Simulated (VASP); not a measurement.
# GaSb (P1) in VASP: single point with PBEsol

Aim: the single point of GaSb with PBEsol.

All numbers are computed with VASP 6.6.1; they aren't measurements. Logs are shortened: lines on timing, memory, paths and dates and some standing lists are left out, and cuts for length are marked.

## 1. The cell of the first run

The typed cell holds 16 atoms: a = 8.822 Å, b = 8.822 Å, c = 8.822 Å, α = 60.00°, β = 60.00°, γ = 60.00°.

## 2. Single point, PBEsol (dynamics (nvt nose hoover) at 1800 K, volume x 1.06, from the last frame before)

Contents of INCAR:

```
PREC = Accurate
ENCUT = 520
EDIFF = 1E-6
ISMEAR = -1
SIGMA = 0.1551
LREAL = Auto
LASPH = T
NELM = 60
ALGO = Normal
ISIF = 2
LWAVE = F
LCHARG = F
GGA = PS
NBANDS = 86
```

Contents of KPOINTS:

```
Automatic mesh
0
Gamma
  2 2 2
  0.5 0.5 0.5
```

Contents of POSCAR:

```
GaSb
1.0
   -6.2379912476      6.2379912476      0.0000000000
   -6.2379912476      0.0000000000      6.2379912476
    0.0000000000      6.2379912476      6.2379912476
Ga Sb
8 8
Direct
   -0.0230034789      0.0202737540      0.0572058353
    0.4785154197      0.0115819335     -0.0209314176
   -0.0417704979      0.5798890791     -0.0247496340
    0.0441065864     -0.0296801474      0.4668021138
    0.5060936085      0.4660517119      0.0177969952
    0.4928895181     -0.0034125569      0.5087686683
    0.0279192440      0.4524637640      0.4853740379
    0.5277216446      0.4771237858      0.5135839203
    0.6039587666      0.6304318720      0.1294417494
    0.1199273084      0.6561794234      0.1102618572
    0.6252048689      0.1016781645      0.1266820469
    0.6406480614      0.6274364366      0.6208783960
    0.0825288910      0.1998980843      0.1224463885
    0.1380845958      0.6026251642      0.6130899112
    0.6671550720      0.1070035968      0.6107721779
    0.1153507550      0.0894687052      0.6642226376
```

Potentials or basis: VASP PAW PBE potentials, release 64 (Ga_d, Sb).

Run with:

```sh
$ cat potpaw_PBE.64/Ga_d/POTCAR potpaw_PBE.64/Sb/POTCAR > POTCAR
$ mpirun -np 1 vasp_std > vasp.out
```

OUTCAR:

```text
PREC = Accurate
   ENCUT = 520
   EDIFF = 1E-6
   ISMEAR = -1
   LREAL = Auto
   LASPH = T
   NELM = 60
   ISIF = 2
   GGA = PS

 ion  position               nearest neighbor table
   1  0.977  0.020  0.057-  13 2.58  11 2.61  10 2.68  16 2.88
   2  0.479  0.012  0.979-  15 2.70   9 2.75  11 2.78  13 2.91
   3  0.958  0.580  0.975-   9 2.60  10 2.71  14 2.72  13 2.74
   4  0.044  0.970  0.467-  13 2.64  14 2.66  15 2.72  16 2.85
   5  0.506  0.466  0.018-  11 2.63   9 2.71  10 2.82  12 2.87
   6  0.493  0.997  0.509-  12 2.67  16 2.73  11 2.76  15 2.81
[... 8 lines left out ...]
  15  0.667  0.107  0.611-   8 2.67   2 2.70   4 2.72   6 2.81
  16  0.115  0.089  0.664-   7 2.65   6 2.73   4 2.85   1 2.88

  LATTYP: Found a face centered cubic cell.
 ALAT       =    12.4759824952

  Lattice vectors:

 A1 = (  -6.2379912476,   6.2379912476,   0.0000000000)
 A2 = (  -6.2379912476,   0.0000000000,   6.2379912476)
 A3 = (   0.0000000000,   6.2379912476,   6.2379912476)

Analysis of symmetry for initial positions (statically):
=====================================================================
 Subroutine PRICEL returns:
 Original cell was already a primitive cell.

 Routine SETGRP: Setting up the symmetry group for a
 face centered cubic supercell.

 Subroutine GETGRP returns: Found  1 space group operations
 (whereof  1 operations were pure point group operations)
 out of a pool of 48 trial point group operations.

The static configuration has the point symmetry C_1 .

Analysis of symmetry for dynamics (positions and initial velocities):
=====================================================================
 Subroutine PRICEL returns:
 Original cell was already a primitive cell.

 Routine SETGRP: Setting up the symmetry group for a
 face centered cubic supercell.

 Subroutine GETGRP returns: Found  1 space group operations
 (whereof  1 operations were pure point group operations)
 out of a pool of 48 trial point group operations.

The dynamic configuration has the point symmetry C_1 .

 Subroutine INISYM returns: Found  1 space group operations
 (whereof  1 operations are pure point group operations),
 and found     1 'primitive' translations

----------------------------------------------------------------------------------------

                                     Primitive cell

  volume of cell :     485.4721

[... 111 lines left out ...]
   IBRION =     -1    ionic relax: 0-MD 1-quasi-New 2-CG
   NFREE  =      0    steps in history (QN), initial steepest desc. (CG)
   ISIF   =      2    stress and relaxation
   ISYM   =      2    0-nonsym 1-usesym 2-fastsym
   POTIM  = 0.5000    time-step for ionic-motion
   TEBEG  =    0.0;   TEEND  =   0.0 temperature during run
   PSTRESS=    0.0 pullay stress
   NELECT =     144.0000    total number of electrons
   NUPDOWN=      -1.0000    fix difference up-down
   EMIN   =  10.00;   EMAX   =-10.00  energy-range for DOS
   EFERMI =   0.00;   METHOD = LEGACY
   ISMEAR =    -1;   SIGMA  =   0.16  broadening in eV -4-tet -1-fermi 0-gaus
   EFERMI_NEDOS =   21; number of points for ismear=-14 and -15
   IALGO  =     38    algorithm
   IMIX   =      4    mixing-type and parameters
     AMIX     =   0.40;   BMIX     =  1.00
     AMIX_MAG =   1.60;   BMIX_MAG =  1.00
  volume/ion in A,a.u.               =      30.34       204.76
  Fermi-wavevector in a.u.,A,eV,Ry     =   1.091794  2.063192 16.218352  1.192015
  Thomas-Fermi vector in A             =   2.228047
   LORBIT       =      0    0 simple, 1 ext, 2 COOP (PROOUT), +10 PAW based schemes
   GGA     = PS    functional components
   LHFCALC =     F    Hartree Fock is set to
   AEXX    =    0.0000 exact exchange contribution
   IVDW    =     0    specifies the selected vdW correction
   LEPSILON=     F    determine dielectric tensor
   LRPA    =     F    only Hartree local field effects (RPA)
 non-spin polarized calculation
  energy-cutoff  :      520.00
  volume of cell :      485.47
 maximum number of plane-waves:     13077
 NGX is ok and might be reduce to    70
   NGX = 33   NGY = 33   NGZ = 33

 number of electron     144.0000004 magnetization

 Free energy of the ion-electron system (eV)
  ---------------------------------------------------
  ext. energy  EPLUGINS =         0.00000000
  ---------------------------------------------------
  free energy    TOTEN  =       -63.68039102 eV

  energy without entropy =      -63.50531593  energy(sigma->0) =      -63.59285347

 E-fermi :   4.2300     XC(G=0):  -9.0612

 val. band max:        4.1146394763   @ k =   0.2500   0.2500   0.2500
 cond. band min:       4.2729458656   @ k =   0.2500   0.2500   0.2500
 fundamental gap:      0.1583063893
 Fermi energy:         4.2299849715

 k-point     1 :       0.2500    0.2500    0.2500
  band No.  band energies     occupation
      1     -10.9746      2.00000
      2     -10.9619      2.00000
      3     -10.9512      2.00000
      4     -10.9348      2.00000
      5     -10.9231      2.00000
      6     -10.9146      2.00000
[... 1381 lines left out ...]
     83       7.2552      0.00000
     84       7.3518      0.00000
 [bands above 84 left out]

------------------------ aborting loop because EDIFF is reached ----------------------------------------

  FORCE on cell =-STRESS in cart. coord.  units (eV):
  Direction    XX          YY          ZZ          XY          YZ          ZX
  --------------------------------------------------------------------------------------
  -------------------------------------------------------------------------------------
  Total       -7.9035504     -8.8710408     -9.5561005      0.0426759     -0.7921532     -1.4802567
  in kB      -26.0836599    -29.2766161    -31.5374816      0.1408409     -2.6143004     -4.8852111
  external PRESSURE =     -28.9659192 kB  Pullay stress =       0.0000000 kB

 VOLUME and BASIS-vectors are now :
 -----------------------------------------------------------------------------
  energy-cutoff  :      520.00
  volume of cell :      485.47
      direct lattice vectors                 reciprocal lattice vectors
    -6.237991248  6.237991248  0.000000000    -0.080154008  0.080154008 -0.080154008
    -6.237991248  0.000000000  6.237991248    -0.080154008 -0.080154008  0.080154008
     0.000000000  6.237991248  6.237991248     0.080154008  0.080154008  0.080154008

 POSITION                                       TOTAL-FORCE (eV/Angst)
 -----------------------------------------------------------------------------------
     -6.22096      6.45135      0.48332        -0.064596     -0.469434     -0.868121
     -3.05722      9.09240      6.17967         0.133395      0.086519      0.252860
     -9.59477     12.06103      9.70095        -0.305684      0.228298     -0.272737
     -6.32798      3.18704      8.96475         0.085233      0.440373      0.781679
     -6.06423      3.26803      3.01824        -0.645424     -0.808827      0.098953
     -9.29134      6.24833      9.39040        -0.280529      0.007930      0.172117
[... 8 lines left out ...]
     -4.82920      7.97170      4.47748         0.556040     -0.527749      0.023335
     -1.27766      4.86297      4.70152        -0.211176     -0.063335     -0.377551
 -----------------------------------------------------------------------------------
    total drift:                                0.000266     -0.008001      0.004611

  FREE ENERGIE OF THE ION-ELECTRON SYSTEM (eV)
  ---------------------------------------------------
  free  energy   TOTEN  =       -63.6803910185 eV

  energy  without entropy=      -63.5053159274  energy(sigma->0) =      -63.59285347
```

OSZICAR:

```text
N       E                     dE             d eps       ncg     rms          rms(c)
DAV:   1     0.131997894222E+04    0.13200E+04   -0.58881E+04  2884   0.208E+03
DAV:   2     0.187804307990E+03   -0.11322E+04   -0.11006E+04  2920   0.575E+02
DAV:   3    -0.428971595957E+02   -0.23070E+03   -0.21519E+03  3264   0.185E+02
DAV:   4    -0.633462424228E+02   -0.20449E+02   -0.19841E+02  3306   0.517E+01
DAV:   5    -0.643486730585E+02   -0.10024E+01   -0.99362E+00  3794   0.122E+01    0.822E+00
DAV:   6    -0.638380371879E+02    0.51064E+00   -0.10748E+00  4070   0.791E+00    0.446E+00
DAV:   7    -0.636785792769E+02    0.15946E+00   -0.47645E-01  3122   0.327E+00    0.910E-01
DAV:   8    -0.636778089410E+02    0.77034E-03   -0.99247E-02  3124   0.280E+00    0.268E-01
DAV:   9    -0.636796986351E+02   -0.18897E-02   -0.17929E-02  3492   0.109E+00    0.228E-01
DAV:  10    -0.636801237124E+02   -0.42508E-03   -0.27056E-03  3278   0.495E-01    0.969E-02
DAV:  11    -0.636803634826E+02   -0.23977E-03   -0.76038E-04  3364   0.155E-01    0.175E-02
DAV:  12    -0.636803815253E+02   -0.18043E-04   -0.10414E-04  3600   0.105E-01    0.104E-02
DAV:  13    -0.636803883284E+02   -0.68032E-05   -0.29465E-05  3274   0.459E-02    0.465E-03
DAV:  14    -0.636803908459E+02   -0.25175E-05   -0.94888E-06  2954   0.205E-02    0.220E-03
DAV:  15    -0.636803910185E+02   -0.17261E-06   -0.17415E-06  1940   0.114E-02
   1 F= -.63680391E+02 E0= -.63592853E+02  d E =-.175075E+00
```

Run time: 27 min. Hardware: 1 thread of AMD EPYC 7R13 (Zen 3), shared host; peak memory 0.87 GiB.

Results:

```
Free energy            : -63.6804 eV
Pressure               : -2.9 GPa
Largest force          : 1.258 eV/Å
Band gap on the k mesh : 0.16 eV, direct
```

Forces on the atoms (eV/Å):
```
Ga  -0.065 -0.469 -0.868
Ga   0.133  0.087  0.253
Ga  -0.306  0.228 -0.273
Ga   0.085  0.440  0.782
Ga  -0.645 -0.809  0.099
Ga  -0.281  0.008  0.172
Ga  -0.198 -0.444  0.705
Ga  -0.068 -0.483  0.194
Sb   0.335 -0.174  0.484
Sb   0.346  0.748 -0.330
Sb   0.598 -0.185  0.447
Sb   0.480  0.659 -0.228
Sb  -0.623  0.815 -0.728
Sb  -0.136  0.170 -0.353
Sb   0.556 -0.528  0.023
Sb  -0.211 -0.063 -0.378
```

Caveat: the PAW data sets were made with another functional, which shifts forces and pressure a little; spin-orbit coupling is left out, which moves the levels of the heavy elements.
